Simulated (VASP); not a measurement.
# RPA total energies of TiSe2

How do cheaper functionals compare with the RPA for TiSe2, and at what cost? The scan starts from a database cell, scaled to the smallest volume of the series. The cell is of the CdI2 type, one of the forms listed for this formula. The start is a cell from a database of measured crystal structures.

Program: VASP 6.6.1. Level of theory: PBE, no spin polarisation; plane waves and PAW (Se_GW, Ti_sv_GW), in the first sound run; inputs show where later runs differ. Results are calculated unless marked as measured.

## Step 1: The starting structure

The structure is trigonal, space group P-3m1 (No. 164). The conventional cell has a = 3.464 Å, b = 3.464 Å, c = 5.881 Å, α = 90.00°, β = 90.00°, γ = 120.00°. Se has 3 Ti at 2.50 Å nearest. Nearest to Ti lie 6 Se at 2.50 Å. Farther neighbours and most contacts between anions are not listed.

## Step 2: Orbitals, volume ratio 0.94

RPA gives no stress here, so the energy is scanned over volumes, at one cutoff and mesh. Volumes are given as ratios to a reference cell, and this first cell is that cell scaled to 0.94. Each point starts from PBE orbitals, tightly converged.

INCAR reads:

```
SYSTEM = TiSe2
PREC = Accurate
ENCUT = 430
EDIFF = 1E-08
NELM = 100
ISMEAR = 0
SIGMA = 0.05
LREAL = .FALSE.
ALGO = Normal
GGA = PE
NBANDS = 18
LORBIT = 11
LWAVE = .TRUE.
LCHARG = .FALSE.
KPAR = 4
```

POSCAR reads:

```
TiSe2
1.0
    3.4638164804      0.0000000000      0.0000000000
   -1.7319082402      2.9997530661      0.0000000000
    0.0000000000      0.0000000000      5.8814349967
Se Ti
2 1
Direct
    0.6666666667      0.3333333333      0.7448000000
    0.3333333333      0.6666666667      0.2552000000
    0.0000000000      0.0000000000      0.0000000000
```

KPOINTS reads:

```
Automatic mesh
0
Gamma
5 5 3
0 0 0
```

Potentials, in the order of the species: Se_GW and Ti_sv_GW (PBE family, release 64).

Launch:

```sh
> mpirun -np 4 vasp_std
```

The program printed:

```text
[banner, memory and clock lines left out]
running    4 mpi-ranks, on    1 nodes
 distrk:  each k-point on    1 cores,    4 groups
 distr:  one band on    1 cores,    1 groups

 POSCAR found type information on POSCAR SeTi
 POSCAR found :  2 types and       3 ions
 LDA part: xc-table for (Slater+PW92), standard interpolation
 POSCAR, INCAR and KPOINTS ok, starting setup
 FFT: planning ... GRIDC
 FFT: planning ... GRID_SOFT
 FFT: planning ... GRID
 WAVECAR not read
 entering main loop
       N       E                     dE             d eps       ncg     rms          rms(c)
DAV:   1     0.192234858641E+03    0.19223E+03   -0.10319E+04   480   0.110E+03
DAV:   2    -0.535217327256E+01   -0.19759E+03   -0.19082E+03   674   0.496E+02
DAV:   3    -0.247488362465E+02   -0.19397E+02   -0.19111E+02   700   0.140E+02
DAV:   4    -0.252638300012E+02   -0.51499E+00   -0.51262E+00   696   0.190E+01
DAV:   5    -0.252732792449E+02   -0.94492E-02   -0.94397E-02   710   0.273E+00    0.112E+01
DAV:   6    -0.217448466120E+02    0.35284E+01   -0.38528E+01   710   0.664E+01    0.994E+00
DAV:   7    -0.205755066921E+02    0.11693E+01   -0.19692E+01   816   0.610E+01    0.384E+00
DAV:   8    -0.204001252590E+02    0.17538E+00   -0.42339E+00   728   0.234E+01    0.295E+00
DAV:   9    -0.202675130019E+02    0.13261E+00   -0.14041E+00   776   0.156E+01    0.620E-01
DAV:  10    -0.202641784535E+02    0.33345E-02   -0.40087E-02   608   0.141E+00    0.414E-01
DAV:  11    -0.202609075894E+02    0.32709E-02   -0.29269E-02   752   0.220E+00    0.910E-02
DAV:  12    -0.202607385853E+02    0.16900E-03   -0.14522E-03   720   0.370E-01    0.243E-02
DAV:  13    -0.202607325451E+02    0.60402E-05   -0.74099E-05   768   0.815E-02    0.497E-03
DAV:  14    -0.202607334628E+02   -0.91775E-06   -0.20818E-05   800   0.420E-02    0.750E-03
DAV:  15    -0.202607330597E+02    0.40314E-06   -0.14957E-05   752   0.515E-02    0.382E-03
DAV:  16    -0.202607328170E+02    0.24271E-06   -0.11306E-06   768   0.149E-02    0.945E-04
DAV:  17    -0.202607328668E+02   -0.49844E-07   -0.23032E-07   768   0.607E-03    0.454E-04
DAV:  18    -0.202607328554E+02    0.11441E-07   -0.20004E-08   312   0.217E-03    0.484E-05
DAV:  19    -0.202607328567E+02   -0.13083E-08   -0.52281E-09   312   0.791E-04
   1 F= -.20260733E+02 E0= -.20259974E+02  d E =-.151740E-02
 writing wavefunctions
```

The job ended after 3.4 s (4 MPI ranks of Intel Xeon 6975P-C (Granite Rapids), shared host; peak memory 0.62 GiB).

The logs omit lines about the potential files and the build; timing stands in the text.

Parts of OUTCAR (step 2):

```text
ion  position               nearest neighbor table
   1  0.667  0.333  0.745-   3 2.50   3 2.50   3 2.50
   2  0.333  0.667  0.255-   3 2.50   3 2.50   3 2.50
   3  0.000  0.000  0.000-   1 2.50   2 2.50   1 2.50   2 2.50   1 2.50   2 2.50

  LATTYP: Found a hexagonal cell.
 ALAT       =     3.4638164804
 C/A-ratio  =     1.6979638009

 Subroutine GETGRP returns: Found 12 space group operations
 (whereof 12 operations were pure point group operations)

The static configuration has the point symmetry D_3d.

 Found     12 irreducible k-points:

   k-points           NKPTS =     12   k-points in BZ     NKDIM =     12   number of bands    NBANDS=     18

   dimension x,y,z NGX =    24 NGY =   24 NGZ =   40
   dimension x,y,z NGXF=    48 NGYF=   48 NGZF=   80

   ENCUT  =  430.0 eV  31.60 Ry    5.62 a.u.   5.86  5.86  9.94*2*pi/ulx,y,z

   NELECT =      24.0000    total number of electrons

 k-points in reciprocal lattice and weights: Automatic mesh
   0.00000000  0.00000000  0.00000000       0.013
   0.20000000 -0.00000000  0.00000000       0.080
   0.40000000 -0.00000000  0.00000000       0.080
   0.20000000  0.20000000  0.00000000       0.080
   0.40000000  0.20000000  0.00000000       0.080
   0.00000000  0.00000000  0.33333333       0.027
   0.20000000 -0.00000000  0.33333333       0.080
   0.00000000  0.20000000  0.33333333       0.080
   0.40000000 -0.00000000  0.33333333       0.080
   0.00000000  0.40000000  0.33333333       0.080
   0.20000000  0.20000000  0.33333333       0.160
   0.40000000  0.20000000  0.33333333       0.160

 average (electrostatic) potential at core
       1 -52.7164       2 -52.7164       3 -99.0217

 E-fermi :   5.4868

 k-point     1 :       0.0000    0.0000    0.0000
  band No.  band energies     occupation
    ...
      5      -8.9026      2.00000
      6      -7.2776      2.00000
      7      -0.2790      2.00000
      8       2.9700      2.00000
      9       2.9700      2.00000
     10       5.6844      0.00000
     11       5.9161      0.00000
     12       5.9161      0.00000
     13       5.9941      0.00000
     14       5.9941      0.00000
    ...

 k-point     2 :       0.2000   -0.0000    0.0000
  band No.  band energies     occupation
    ...
      8       2.1068      2.00000
      9       3.0749      2.00000
     10       3.2078      2.00000
     11       4.6286      2.00000
     12       5.1222      2.00000
     13       5.8393      0.00000
     14       6.7982      0.00000
     15       6.8826      0.00000
     16       8.7078      0.00000
     17       8.9907      0.00000
    ...

 k-point     3 :       0.4000   -0.0000    0.0000
  band No.  band energies     occupation
    ...
      8       1.5201      2.00000
      9       1.7824      2.00000
     10       3.0436      2.00000
     11       3.2759      2.00000
     12       4.0216      2.00000
     13       5.5675      0.02250
     14       6.9303      0.00000
     15       7.3080      0.00000
     16       8.9817      0.00000
     17       9.3418      0.00000
    ...

  Total        2.4425831      2.4425831      3.3655747      0.0000000     -0.0000000      0.0000000
  in kB       64.0377779     64.0377779     88.2360665      0.0000000     -0.0000000      0.0000000
  external PRESSURE =      72.1038741 kB  Pullay stress =       0.0000000 kB

  energy-cutoff  :      430.00
  volume of cell :       61.11
      direct lattice vectors                 reciprocal lattice vectors
     3.463816480  0.000000000  0.000000000     0.288698898  0.166680386  0.000000000
    -1.731908240  2.999753066  0.000000000     0.000000000  0.333360773  0.000000000
     0.000000000  0.000000000  5.881434997     0.000000000  0.000000000  0.170026533

 POSITION                                       TOTAL-FORCE (eV/Angst)
 -----------------------------------------------------------------------------------
      1.73191      0.99992      4.38049        -0.000000     -0.000000     -0.817701
     -0.00000      1.99984      1.50094         0.000000      0.000000      0.817701
      0.00000      0.00000      0.00000        -0.000000      0.000000      0.000000
 -----------------------------------------------------------------------------------
    total drift:                               -0.000000     -0.000000      0.000000

  FREE ENERGIE OF THE ION-ELECTRON SYSTEM (eV)
  ---------------------------------------------------
  free  energy   TOTEN  =       -20.2607328567 eV

  energy  without entropy=      -20.2592154543  energy(sigma->0) =      -20.25997416

 total charge
# of ion       s       p       d       f       tot
--------------------------------------------------
    1        1.463   2.346   0.042   0.000   3.850
    2        1.463   2.346   0.042   0.000   3.850
    3        2.199   6.051   1.629   0.010   9.889
--------------------------------------------------
tot          5.124  10.744   1.712   0.010  17.590

[... 3 further parts left out ...]
```

This run has no spin polarisation, although Ti can carry a moment. The k-mesh is coarse for a metal. LASPH is off, so gradient terms of the non-spherical density inside the spheres are left out; for open d or f shells this can shift gaps and moments.

Numbers from this step:

```
free energy (TOTEN)     : -20.26 eV
energy at zero smearing : -20.26 eV
Fermi energy            : 5.487 eV
pressure                : 7.210 GPa
```

## Step 3: Exact exchange, volume ratio 0.94

This step: Hartree-Fock energy on PBE orbitals, no spin polarisation; plane waves and PAW (Se_GW, Ti_sv_GW) (VASP 6.6.1).

The Hartree-Fock energy is evaluated once on these orbitals (ALGO = Eigenval, NELM = 1), without letting them relax. It uses the mesh of the correlation step, and the total energy is their sum.

INCAR reads:

```
SYSTEM = TiSe2
PREC = Accurate
ENCUT = 430
ISMEAR = 0
SIGMA = 0.05
LREAL = .FALSE.
GGA = PE
NBANDS = 18
ALGO = Eigenval
NELM = 1
LHFCALC = .TRUE.
AEXX = 1
ALDAC = 0
AGGAC = 0
PRECFOCK = Normal
LWAVE = .FALSE.
LCHARG = .FALSE.
```

POSCAR is that of step 2.

KPOINTS is that of step 2.

The run starts from files that an earlier step left in the folder.

Launch:

```sh
> mpirun -np 4 vasp_std
```

The program printed:

```text
[banner, memory and clock lines left out]
running    4 mpi-ranks, on    1 nodes
 distrk:  each k-point on    4 cores,    1 groups
 distr:  one band on    1 cores,    4 groups

 POSCAR found type information on POSCAR SeTi
 POSCAR found :  2 types and       3 ions
 LDA part: xc-table for (Slater+PW92), standard interpolation
|                                                                             |
|           W    W    AA    RRRRR   N    N  II  N    N   GGGG   !!!           |
|           W    W   A  A   R    R  NN   N  II  NN   N  G    G  !!!           |
|           W    W  A    A  R    R  N N  N  II  N N  N  G       !!!           |
|           W WW W  AAAAAA  RRRRR   N  N N  II  N  N N  G  GGG   !            |
|           WW  WW  A    A  R   R   N   NN  II  N   NN  G    G                |
|           W    W  A    A  R    R  N    N  II  N    N   GGGG   !!!           |
|                                                                             |
|     The number of bands has been changed from the values supplied in        |
|     The orbitals not found in the WAVECAR file will be initialized with     |
|     random numbers, which is usually adequate. For correlated               |
|     calculations, however, you should redo the groundstate calculation.     |
|     I found NBANDS = 18. Now, NBANDS = 20.                                  |
|                                                                             |

 found WAVECAR, reading the header
  number of bands has changed, file:    18 present:    20
  trying to continue reading WAVECAR, but it might fail
 POSCAR, INCAR and KPOINTS ok, starting setup
 FFT: planning ... GRIDC
 FFT: planning ... GRID_SOFT
 FFT: planning ... GRID
 reading WAVECAR
 random initialization beyond band           18
 the WAVECAR file was read successfully
 initial charge from wavefunction
 entering main loop
       N       E                     dE             d eps       ncg     rms          rms(c)
EIG:   1    -0.384313471014E+02   -0.38431E+02    0.00000E+00     0   0.000E+00
   1 F= -.38431347E+02 E0= -.38430588E+02  d E =-.151740E-02
```

Elapsed: 35 s, on 4 MPI ranks; peak memory 0.51 GiB; 2.3 min of CPU time.

OUTCAR, selected parts (step 3):

```text
The static configuration has the point symmetry D_3d.

 Found     12 irreducible k-points:

   k-points           NKPTS =     12   k-points in BZ     NKDIM =     75   number of bands    NBANDS=     20

   NELECT =      24.0000    total number of electrons

  exchange ACFDT corr.  =        -0.03148867  see jH, gK, PRB 81, 115126

 E-fermi :   5.4868

 k-point     1 :       0.0000    0.0000    0.0000
  band No.  band energies     occupation
    ...
      5     -16.6228      2.00000
      6     -14.2127      2.00000
      7      -4.5966      2.00000
      8       1.1898      2.00000
      9       1.1898      2.00000
     10       6.6206      0.00000
     11      12.6923      0.00000
     12      12.6923      0.00000
     13       7.6488      0.00000
     14       7.6488      0.00000
    ...

 k-point     2 :       0.2000   -0.0000    0.0000
  band No.  band energies     occupation
    ...
      8      -0.5286      2.00000
      9       1.1594      2.00000
     10       1.3600      2.00000
     11       4.1952      2.00000
     12       3.8749      2.00000
     13      12.0507      0.00000
     14      13.9729      0.00000
     15      13.5707      0.00000
     16      15.1652      0.00000
     17      15.1737      0.00000
    ...

 POSITION                                       TOTAL-FORCE (eV/Angst)
 -----------------------------------------------------------------------------------
      1.73191      0.99992      4.38049        -0.000000     -0.000000     -0.194769
     -0.00000      1.99984      1.50094         0.000000      0.000000      0.194769
      0.00000      0.00000      0.00000        -0.000000      0.000000      0.000000
 -----------------------------------------------------------------------------------
    total drift:                               -0.000000     -0.000000     -0.000000

  FREE ENERGIE OF THE ION-ELECTRON SYSTEM (eV)
  ---------------------------------------------------
  free  energy   TOTEN  =       -38.4313471014 eV

  energy  without entropy=      -38.4298296990  energy(sigma->0) =      -38.43058840

[... 7 parts as in an earlier step ...]

[... 5 further parts left out ...]
```

The k-mesh is coarse for unscreened exact exchange, which converges slowly with it.

Numbers from this step:

```yaml
free_energy_toten: -38.43 eV
energy_at_zero_smearing: -38.43 eV
```

The Hartree-Fock energy on these orbitals is -12.8104 eV an atom.

## Step 4: Empty bands, volume ratio 0.94

This step: PBE, no spin polarisation; plane waves and PAW (Se_GW, Ti_sv_GW) (VASP 6.6.1).

ALGO = Exact makes the empty bands from the converged ground state in one step. A metal has no such long-wavelength limit here, so LOPTICS is left off.

INCAR reads:

```
SYSTEM = TiSe2
PREC = Accurate
ENCUT = 430
ISMEAR = 0
SIGMA = 0.05
LREAL = .FALSE.
GGA = PE
NBANDS = 1200
ALGO = Exact
NELM = 1
LWAVE = .TRUE.
LCHARG = .FALSE.
```

POSCAR is that of step 3.

KPOINTS is that of step 3.

Launch:

```sh
> mpirun -np 4 vasp_std
```

The program printed:

```text
[banner, memory and clock lines left out]
running    4 mpi-ranks, on    1 nodes
 distrk:  each k-point on    4 cores,    1 groups
 distr:  one band on    1 cores,    4 groups

 POSCAR found type information on POSCAR SeTi
 POSCAR found :  2 types and       3 ions
 LDA part: xc-table for (Slater+PW92), standard interpolation
 found WAVECAR, reading the header
  number of bands has changed, file:    18 present:  1200
  trying to continue reading WAVECAR, but it might fail
 POSCAR, INCAR and KPOINTS ok, starting setup
 FFT: planning ... GRIDC
 FFT: planning ... GRID_SOFT
 FFT: planning ... GRID
 reading WAVECAR
 random initialization beyond band           18
 the WAVECAR file was read successfully
 initial charge from wavefunction
 entering main loop
       N       E                     dE             d eps       ncg     rms          rms(c)
DIA:   1    -0.202607328451E+02   -0.20261E+02    0.00000E+00     0   0.000E+00
   1 F= -.20260733E+02 E0= -.20259974E+02  d E =-.151740E-02
 writing wavefunctions
```

The job ended after 12 s (4 MPI ranks; peak memory 1.3 GiB).

From OUTCAR (step 4):

```text
The static configuration has the point symmetry D_3d.

 Found     12 irreducible k-points:

   k-points           NKPTS =     12   k-points in BZ     NKDIM =     12   number of bands    NBANDS=   1200

   NELECT =      24.0000    total number of electrons

 E-fermi :   5.4869

 k-point     1 :       0.0000    0.0000    0.0000
  band No.  band energies     occupation
    ...
      5      -8.9026      2.00000
      6      -7.2776      2.00000
      7      -0.2790      2.00000
      8       2.9700      2.00000
      9       2.9700      2.00000
     10       5.6844      0.00000
     11       5.9162      0.00000
     12       5.9162      0.00000
     13       5.9941      0.00000
     14       5.9941      0.00000
    ...

 k-point     2 :       0.2000   -0.0000    0.0000
  band No.  band energies     occupation
    ...
      8       2.1068      2.00000
      9       3.0750      2.00000
     10       3.2078      2.00000
     11       4.6286      2.00000
     12       5.1222      2.00000
     13       5.8393      0.00000
     14       6.7982      0.00000
     15       6.8826      0.00000
     16       8.7078      0.00000
     17       8.9907      0.00000
    ...

  Total        2.4425230      2.4425230      3.3650904      0.0000000      0.0000000      0.0000000
  in kB       64.0362009     64.0362009     88.2233683      0.0000000      0.0000000      0.0000000
  external PRESSURE =      72.0985900 kB  Pullay stress =       0.0000000 kB

 POSITION                                       TOTAL-FORCE (eV/Angst)
 -----------------------------------------------------------------------------------
      1.73191      0.99992      4.38049         0.000000     -0.000000     -0.817785
     -0.00000      1.99984      1.50094        -0.000000      0.000000      0.817785
      0.00000      0.00000      0.00000        -0.000000      0.000000      0.000000
 -----------------------------------------------------------------------------------
    total drift:                               -0.000000     -0.000000      0.000000

  FREE ENERGIE OF THE ION-ELECTRON SYSTEM (eV)
  ---------------------------------------------------
  free  energy   TOTEN  =       -20.2607328451 eV

  energy  without entropy=      -20.2592154462  energy(sigma->0) =      -20.25997415

[... 8 parts as in an earlier step ...]

[... 4 further parts left out ...]
```

WAVECAR now holds 1200 bands for 24 electrons.

(Part 1 of 6 ends here.)

[Lines on the potential files, build, host, timing and source positions are cut from VASP's logs without a mark.]

[Logs are printed without paths, hosts, clocks, repeated set-up lines and the standing remarks that a program may print on its own settings, such as how far it seeks lower states.]

[Hosts, paths, dates, database ids (printed as entryN), source tags and the programs' standing remarks are cut or masked in the printed files.]

[Pressures printed for these runs are not shown converged in the cutoff: they can be off by several GPa and have the wrong sign.]
